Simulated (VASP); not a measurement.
K3P8Rh8 (a cell with a defect): single point with PBE

K3P8Rh8 (a cell with a defect):

```
CELL_PARAMETERS angstrom
0.00000 7.85067 0.00000
7.85067 0.00000 0.00000
1.96267 1.96267 -6.56210
ATOMIC_POSITIONS crystal
K 0.00072 0.99578 0.00036
K 0.00084 0.49634 0.00066
K 0.50108 0.12369 0.99980
Rh 0.37395 0.12239 0.50517
Rh 0.12736 0.37849 0.49168
Rh 0.37666 0.62799 0.49422
Rh 0.12426 0.87239 0.50415
Rh 0.87352 0.12076 0.51113
Rh 0.62727 0.37737 0.49744
Rh 0.87777 0.62759 0.49512
Rh 0.62518 0.87231 0.50509
P 0.16781 0.16866 0.31438
P 0.32605 0.33347 0.68421
P 0.17687 0.67788 0.30025
P 0.32790 0.82262 0.69679
P 0.67547 0.16973 0.31726
P 0.83325 0.33366 0.68751
P 0.67373 0.67624 0.30367
P 0.82484 0.81994 0.69991
```

```
Program                : VASP 6.6.1
Task                   : single point
Functional             : PBE
Potentials or basis    : VASP PAW PBE potentials, release 64 (K_sv, Rh_pv, P)
Cutoff                 : 520 eV
k mesh                 : 2 × 2 × 2
Occupations            : fermi-dirac, width 0.1 eV
Spin                   : no spin polarisation
Dipole correction      : no
Further INCAR settings : LREAL = Auto; ALGO = Fast; EDIFF = 1e-06; NBANDS = 108
```

| Item | Value |
| --- | --- |
| Pressure | 1.4 GPa |
| Largest force | 0.619 eV/Å |
| Band gap on the k mesh | none (metal or under the smearing width) |

Forces on the atoms (eV/Å):
```
K    0.022 -0.001  0.006
K    0.015  0.000 -0.008
K   -0.619  0.001  0.003
Rh   0.045  0.013 -0.016
Rh   0.026  0.008 -0.007
Rh   0.051  0.013  0.026
Rh   0.035  0.010  0.008
Rh   0.032 -0.004  0.001
Rh   0.035 -0.017  0.001
Rh   0.039 -0.010  0.007
Rh   0.040 -0.011 -0.015
P    0.024  0.025  0.019
P    0.021  0.042 -0.017
P    0.042  0.001 -0.004
P    0.049  0.001  0.026
P    0.054 -0.035  0.006
P    0.044 -0.037 -0.035
P    0.027  0.000 -0.017
P    0.018  0.000  0.016
```

Stress tensor (GPa, compression positive):
```
 1.08 -0.01  0.06
-0.01  1.24  0.04
 0.06  0.04  1.83
```

Levels at points of the mesh, in eV from the Fermi level:
```csv
k point,band 90,band 91,band 92,band 93,band 94,band 95,band 96,band 97,band 98,band 99
"(0.00, 0.00, 0.00)",-1.38,-1.30,-1.26,-0.50,-0.47,-0.17,0.40,0.43,1.23,1.28
"(0.50, 0.00, 0.00)",-1.82,-1.45,-1.42,-0.14,-0.01,0.12,0.25,0.87,0.97,0.98
"(0.00, 0.50, 0.00)",-1.81,-1.45,-1.41,-0.05,-0.03,0.17,0.24,0.87,0.92,0.98
"(0.50, 0.50, 0.00)",-1.78,-1.49,-1.46,0.43,0.46,0.47,0.52,0.66,0.67,0.81
"(0.00, 0.00, 0.50)",-1.31,-1.25,-0.49,-0.47,-0.42,-0.17,0.36,0.42,0.43,1.24
"(0.50, 0.00, 0.50)",-1.84,-1.00,-0.97,-0.15,-0.01,0.11,0.24,0.88,0.92,0.97
"(0.00, 0.50, 0.50)",-1.80,-0.98,-0.95,-0.06,-0.03,0.18,0.24,0.87,0.92,0.97
"(0.50, 0.50, 0.50)",-1.46,-1.17,-1.13,0.42,0.45,0.46,0.50,0.69,0.76,0.76
```

Wall time 9.2 min on 1 thread of Intel(R) Xeon(R) 6975P-C (Granite Rapids), on a shared host, peak memory 0.56 GiB.

Caveat: the k mesh is coarse (spacing up to 0.48 Å⁻¹), so the values aren't converged.
